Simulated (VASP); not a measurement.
# Na2S: vacancies and antisites compared, part 11 of 14

Aim: formation energies of the vacancies and antisites of Na2S, in the two limits of its composition. The start is a cell from a database of measured crystal structures.

VASP 6.6.1, plane waves and PAW; the level of theory is named at each step.

So far, formation energy of the neutral defect (eV): step 9 (this defect's formation energies, 35 atoms, defect vacancy …) 2.89; step 16 (Na24S11, element S, defect S vacancy) 4.07.

The database entry behind the starting cell differs from later determinations by our own check (about 0.15 % long), so it need not match the best structure at ambient conditions.

### Step 17. The defect cell, 36 atoms, spin collinear, charge 0

This step: PBE, spin-polarised, with small moments to start from; plane waves and PAW (Na, S) (VASP 6.6.1).

System of this step: Na25S11. The cell holds 36 atoms: 25 Na and 11 S. Its edges and angles: a = 9.259 Å, b = 9.259 Å, c = 13.888 Å, α = 60.0°, β = 60.0°, γ = 60.0°. It derives from Na2S. Nearest the centre at fractional (0.000, 0.000, 0.000): Na1 at 0.02 Å, Na16 at 2.80 Å, Na20 at 2.81 Å, Na11 at 2.84 Å, Na17 at 2.86 Å, Na13 at 2.86 Å, Na7 at 2.87 Å, Na14 at 2.87 Å.

File INCAR:

```
SYSTEM = Na25S11
PREC = Normal
ENCUT = 300
EDIFF = 1E-05
NELM = 120
ISMEAR = 0
SIGMA = 0.05
LREAL = Auto
ALGO = Fast
GGA = PE
ISPIN = 2
MAGMOM = 0.6 0 0 0 0 0 0 0 0 0 0.6 0 0 0 0 0.6 0 0 0 0.6 0 0 0 0 0 0 0 0 0 0 0 0 0 0 0 0
LORBIT = 11
LWAVE = True
LCHARG = .TRUE.
NCORE = 8
IBRION = 2
NSW = 50
ISIF = 2
EDIFFG = -0.03
POTIM = 0.4
MAXMIX = 40
ISYM = 0
```

File POSCAR:

```
Na25S11
1.0
    0.0000000000      6.5470000000      6.5470000000
    6.5470000000      0.0000000000      6.5470000000
    9.8205000000      9.8205000000      0.0000000000
Na S
25 11
Direct
    0.0008765600      0.0020580200      0.9990120700
    0.3750000000      0.3750000000      0.2500000000
    0.3750000000      0.3750000000      0.5833333300
    0.3750000000      0.3750000000      0.9166666700
    0.3750000000      0.8750000000      0.2500000000
    0.3750000000      0.8750000000      0.5833333300
    0.3792622700      0.8737458600      0.9138115500
    0.8750000000      0.3750000000      0.2500000000
    0.8750000000      0.3750000000      0.5833333300
    0.8773048800      0.3806653500      0.9115565300
    0.8762974800      0.8725176700      0.2501399600
    0.8750000000      0.8750000000      0.5833333300
    0.8817341300      0.8713986900      0.9123361800
    0.1254585500      0.1328903600      0.0811400300
    0.1250000000      0.1250000000      0.4166666700
    0.1299072600      0.1209565800      0.7528454700
    0.1230857300      0.6219143700      0.0834561200
    0.1250000000      0.6250000000      0.4166666700
    0.1250000000      0.6250000000      0.7500000000
    0.6282740400      0.1197428200      0.0859602000
    0.6250000000      0.1250000000      0.4166666700
    0.6250000000      0.1250000000      0.7500000000
    0.6250000000      0.6250000000      0.0833333300
    0.6250000000      0.6250000000      0.4166666700
    0.6250000000      0.6250000000      0.7500000000
    0.0000000000      0.0000000000      0.3333333300
    0.0000000000      0.0000000000      0.6666666700
    0.0000000000      0.5000000000      0.0000000000
    0.0000000000      0.5000000000      0.3333333300
    0.0000000000      0.5000000000      0.6666666700
    0.5000000000      0.0000000000      0.0000000000
    0.5000000000      0.0000000000      0.3333333300
    0.5000000000      0.0000000000      0.6666666700
    0.5000000000      0.5000000000      0.0000000000
    0.5000000000      0.5000000000      0.3333333300
    0.5000000000      0.5000000000      0.6666666700
```

File KPOINTS:

```
Automatic mesh
0
Gamma
2 2 1
0 0 0
```

Potentials, in the order of the species: Na and S (PBE family, release 64).

Launch:

```bash
> mpirun -np 8 vasp_std
```

Output:

```text
[banner, memory and clock lines left out]
running    8 mpi-ranks, on    1 nodes
[...]
[... a notice as in an earlier step ...]

 LDA part: xc-table for (Slater+PW92), standard interpolation
 [... a notice as in an earlier step ...]

 POSCAR, INCAR and KPOINTS ok, starting setup
[...]
entering main loop
       N       E                     dE             d eps       ncg     rms          rms(c)
DAV:   1     0.377276151743E+03    0.37728E+03   -0.21099E+04  1040   0.664E+02
DAV:   2    -0.464295913462E+02   -0.42371E+03   -0.40600E+03  1376   0.158E+02
DAV:   3    -0.117422588279E+03   -0.70993E+02   -0.70319E+02  1280   0.667E+01
DAV:   4    -0.120669336755E+03   -0.32467E+01   -0.32393E+01  1232   0.183E+01
[...]
RMM:  17    -0.111115076257E+03    0.73804E-04   -0.20951E-04  1042   0.414E-02    0.757E-02
RMM:  18    -0.111115058547E+03    0.17710E-04   -0.14814E-04  1047   0.295E-02    0.197E-02
RMM:  19    -0.111115059721E+03   -0.11742E-05   -0.31211E-05   759   0.152E-02
   1 F= -.11111506E+03 E0= -.11111438E+03  d E =-.111115E+03  mag=     0.4998
[... from here on, the cycles between the ionic steps are left out ...]
   2 F= -.11127701E+03 E0= -.11127620E+03  d E =-.161946E+00  mag=     0.4999
   3 F= -.11161496E+03 E0= -.11161281E+03  d E =-.499902E+00  mag=     0.5266
   4 F= -.11177581E+03 E0= -.11177284E+03  d E =-.660752E+00  mag=     0.8815
   5 F= -.11179650E+03 E0= -.11179541E+03  d E =-.681437E+00  mag=     0.9714
   6 F= -.11183439E+03 E0= -.11183312E+03  d E =-.378928E-01  mag=     0.9641
   7 F= -.11185678E+03 E0= -.11185518E+03  d E =-.602840E-01  mag=     0.9502
   8 F= -.11186425E+03 E0= -.11186269E+03  d E =-.746719E-02  mag=     0.9523
   9 F= -.11186718E+03 E0= -.11186566E+03  d E =-.103974E-01  mag=     0.9531
  10 F= -.11186760E+03 E0= -.11186607E+03  d E =-.108145E-01  mag=     0.9529
  11 F= -.11186915E+03 E0= -.11186758E+03  d E =-.155486E-02  mag=     0.9525
 trial-energy change:   -0.001555  1 .order   -0.001595   -0.002299   -0.000890
 step:   8.0923(harm=  6.7872)  dis= 0.01190  next Energy=  -111.869537 (dE=-0.194E-02)
 reached required accuracy - stopping structural energy minimisation
 writing wavefunctions
```

Elapsed: 2.5 min, on 8 MPI ranks of AMD EPYC 7R43, shared host; peak memory 1 GiB.

Parts of OUTCAR (step 17):

```text
  Total        6.4522158      6.4651758      6.6041273     -0.1328481      0.1085793      0.1114492
  in kB       12.2792316     12.3038957     12.5683348     -0.2528236      0.2066377      0.2120994
  external PRESSURE =      12.3838207 kB  Pullay stress =       0.0000000 kB

 POSITION                                       TOTAL-FORCE (eV/Angst)
 -----------------------------------------------------------------------------------
      0.00493      0.00972      0.01397        -0.001293     -0.001225     -0.001826
      4.94914      4.95197      4.92128         0.002145      0.002704     -0.013428
      8.18852      8.19668      4.93890         0.004575     -0.000590     -0.010028
     11.40254     11.41000      4.96429         0.003474      0.000279     -0.002286
      8.16803      4.95240      8.14708         0.011822      0.003078      0.000897
     11.42688      8.19062      8.17953         0.001223     -0.003867      0.000378
     14.56199     11.61248      8.35070        -0.006130     -0.009526      0.004796
      4.95131      8.17056      8.14735        -0.002671      0.012509      0.000622
      8.18557     11.43280      8.17736        -0.005164      0.000885      0.003638
     11.60388     14.56355      8.35306        -0.000239      0.001378      0.000836
      8.34891      8.35659     11.27946         0.004765     -0.002138     -0.001568
     11.44934     11.45351     11.46747        -0.001868     -0.000963      0.000699
     14.57404     14.57819     11.31066         0.002509      0.003085     -0.006933
      1.79408      1.79842      1.80232        -0.003290     -0.004246      0.000155
[...]
-----------------------------------------------------------------------------------
    total drift:                               -0.003383     -0.016375      0.010759

  FREE ENERGIE OF THE ION-ELECTRON SYSTEM (eV)
  ---------------------------------------------------
  free  energy   TOTEN  =      -111.8691498859 eV

  energy  without entropy=     -111.8660112778  energy(sigma->0) =     -111.86758058

 magnetization (x)
# of ion       s       p       d       tot
------------------------------------------
    1       -0.000   0.018   0.000   0.018
    2        0.002   0.000   0.000   0.003
    3        0.002   0.000   0.000   0.002
    4        0.003   0.001   0.000   0.003
    5        0.002   0.000   0.000   0.002
    6        0.002   0.000   0.000   0.002
    7        0.009   0.003   0.000   0.013
    8        0.002   0.000   0.000   0.002
    9        0.002   0.000   0.000   0.002
   10        0.009   0.003   0.000   0.013
   11       -0.000   0.001   0.000   0.000
   12        0.001   0.000   0.000   0.001
   13        0.006   0.003   0.000   0.009
[...]
--------------------------------------------------
tot          0.126   0.045   0.000   0.171

[... 2 parts as in an earlier step ...]

[... 2 further parts left out ...]
[key lines of the parts left out:]
E-fermi :   3.3133
```

Spin moment in the PAW sphere by element, in μB:

```csv
element,atoms,mean,spread (r.m.s.),least,largest
Na,25,0.0049,0.0051,0.0000,0.0180
S,11,0.0043,0.0019,0.0010,0.0070
```

The atoms nearest the centre:

```csv
atom,distance (Å),spin moment in the PAW sphere (μB)
Na1,0.02,0.0180
Na13,3.10,0.0090
Na20,3.10,0.0130
Na17,3.11,0.0130
Na10,3.11,0.0130
Na14,3.11,0.0090
Na7,3.12,0.0130
Na11,3.13,0.0000
Na16,3.13,0.0000
S34,4.62,0.0010
S31,4.63,0.0020
S28,4.63,0.0020
S26,4.66,0.0070
S27,4.66,0.0070
```

The run ended after 11 ionic steps, 0.754 eV below its first step, once the forces on the free atoms met EDIFFG = -0.03.

The 8 first neighbours (Na) lie 2.83 Å from the site in the perfect crystal and 3.11 Å on average from the atom on it after the relaxation (+9.9 %).

### Step 18. One level near or in the gap, 36 atoms, charge 0, defect Na on the S site

File INCAR:

```
SYSTEM = Na25S11
PREC = Normal
ENCUT = 300
EDIFF = 1E-05
NELM = 120
ISMEAR = 0
SIGMA = 0.05
LREAL = Auto
ALGO = Fast
GGA = PE
ISPIN = 2
MAGMOM = 0.6 0 0 0 0 0 0 0 0 0 0.6 0 0 0 0 0.6 0 0 0 0.6 0 0 0 0 0 0 0 0 0 0 0 0 0 0 0 0
LWAVE = .FALSE.
LCHARG = .FALSE.
ISYM = 0
ISTART = 1
LPARD = .TRUE.
IBAND = 45
KPUSE = 1
LSEPB = .FALSE.
LSEPK = .FALSE.
NBANDS = 65
```

File POSCAR:

```
Na25S11
1.0
    0.0000000000      6.5470000000      6.5470000000
    6.5470000000      0.0000000000      6.5470000000
    9.8205000000      9.8205000000      0.0000000000
Na S
25 11
Direct
    0.0014322696      0.0007008776      0.0000346503
    0.3760582272      0.3756258834      0.2535424346
    0.3778102022      0.3765652103      0.5827759951
    0.3796973302      0.3785573687      0.9087242096
    0.3766191219      0.8677798453      0.2532122911
    0.3775223925      0.8718336625      0.5823516634
    0.4124940579      0.8630064575      0.9074776525
    0.8680766522      0.3763636855      0.2532719525
    0.8725058069      0.3765184353      0.5825060452
    0.8639631052      0.4118975255      0.9069991422
    0.8620085521      0.8608352438      0.2762608787
    0.8760995550      0.8754614346      0.5822198824
    0.8641218458      0.8634875407      0.9083842684
    0.1379759917      0.1373132212      0.0911449079
    0.1251029383      0.1245055254      0.4170801963
    0.1391964984      0.1382275850      0.7237064862
    0.1363077727      0.5889562484      0.0919412477
    0.1286457348      0.6229102318      0.4170328207
    0.1327777144      0.6234943748      0.7461209155
    0.5899665695      0.1355731108      0.0920931858
    0.6235093572      0.1280344952      0.4169416382
    0.6242351024      0.1318881607      0.7463748633
    0.6219192125      0.6210822188      0.0908270079
    0.6234000271      0.6230133331      0.4166731917
    0.6247430362      0.6242594119      0.7456882984
    0.0005164993      0.0001862545      0.3351837221
    0.0006161128      0.9996041664      0.6641886649
    0.0004846862      0.5000599298      0.9995315688
    0.9995348072      0.4953048723      0.3371626670
    0.0013467891      0.5044604158      0.6622241877
    0.5007411323      0.9997465944      0.9997799575
    0.4960165294      0.9990091348      0.3370587031
    0.5051979046      0.0005343292      0.6623961649
    0.5006085273      0.4994347147      0.9998521081
    0.4988239124      0.4984937423      0.3361644207
    0.5021249254      0.5011644781      0.6633301198
```

KPOINTS is that of step 17.

The run starts from files that an earlier step left in the folder.

Launch:

```bash
> mpirun -np 8 vasp_std
```

Output:

```text
[banner, memory and clock lines left out]
[...]
|                                                                             |
|           W    W    AA    RRRRR   N    N  II  N    N   GGGG   !!!           |
|           W    W   A  A   R    R  NN   N  II  NN   N  G    G  !!!           |
|           W    W  A    A  R    R  N N  N  II  N N  N  G       !!!           |
|           W WW W  AAAAAA  RRRRR   N  N N  II  N  N N  G  GGG   !            |
|           WW  WW  A    A  R   R   N   NN  II  N   NN  G    G                |
|           W    W  A    A  R    R  N    N  II  N    N   GGGG   !!!           |
|                                                                             |
|     For optimal performance we recommend to set                             |
|       NCORE = 2 up to number-of-cores-per-socket                            |
|     NCORE specifies how many cores store one orbital (NPAR=cpu/NCORE).      |
|     This setting can greatly improve the performance of VASP for DFT.       |
|     The default, NCORE=1 might be grossly inefficient on modern             |
[...]
|           W    W  A    A  R    R  N N  N  II  N N  N  G       !!!           |
|           W WW W  AAAAAA  RRRRR   N  N N  II  N  N N  G  GGG   !            |
|           WW  WW  A    A  R   R   N   NN  II  N   NN  G    G                |
|           W    W  A    A  R    R  N    N  II  N    N   GGGG   !!!           |
|                                                                             |
|     The number of bands has been changed from the values supplied in        |
|     The orbitals not found in the WAVECAR file will be initialized with     |
|     random numbers, which is usually adequate. For correlated               |
|     calculations, however, you should redo the groundstate calculation.     |
|     I found NBANDS = 65. Now, NBANDS = 72.                                  |
|                                                                             |

 found WAVECAR, reading the header
  number of bands has changed, file:    65 present:    72
  trying to continue reading WAVECAR, but it might fail
 POSCAR, INCAR and KPOINTS ok, starting setup
[...]
reading WAVECAR
 random initialization beyond band           65
 the WAVECAR file was read successfully
Calculating partial charge density.
NBMOD not found, set to   1
Use   1 KPOINTS:           1

[... 4 parts as in an earlier step ...]
```

Elapsed: 6.8 s, on 8 MPI ranks; 48 s of CPU time.

From OUTCAR (step 18):

```text
[... 1 part as in an earlier step ...]

[... 1 further part left out ...]
```

(Continued in part 12 of 14.)

[Lines on the potential files, build, host, timing and source positions are cut from VASP's logs without a mark.]

[Logs are printed without paths, hosts, clocks, repeated set-up lines and the standing remarks that a program may print on its own settings, such as how far it seeks lower states.]

[Hosts, paths, dates, database ids (printed as entryN), source tags and the programs' standing remarks are cut or masked in the printed files.]

[In band tables of VASP the shares of atoms and orbitals are scaled to a sum of 1 inside the atoms' spheres.]

[Runs that stopped without an error message from VASP are left out.]
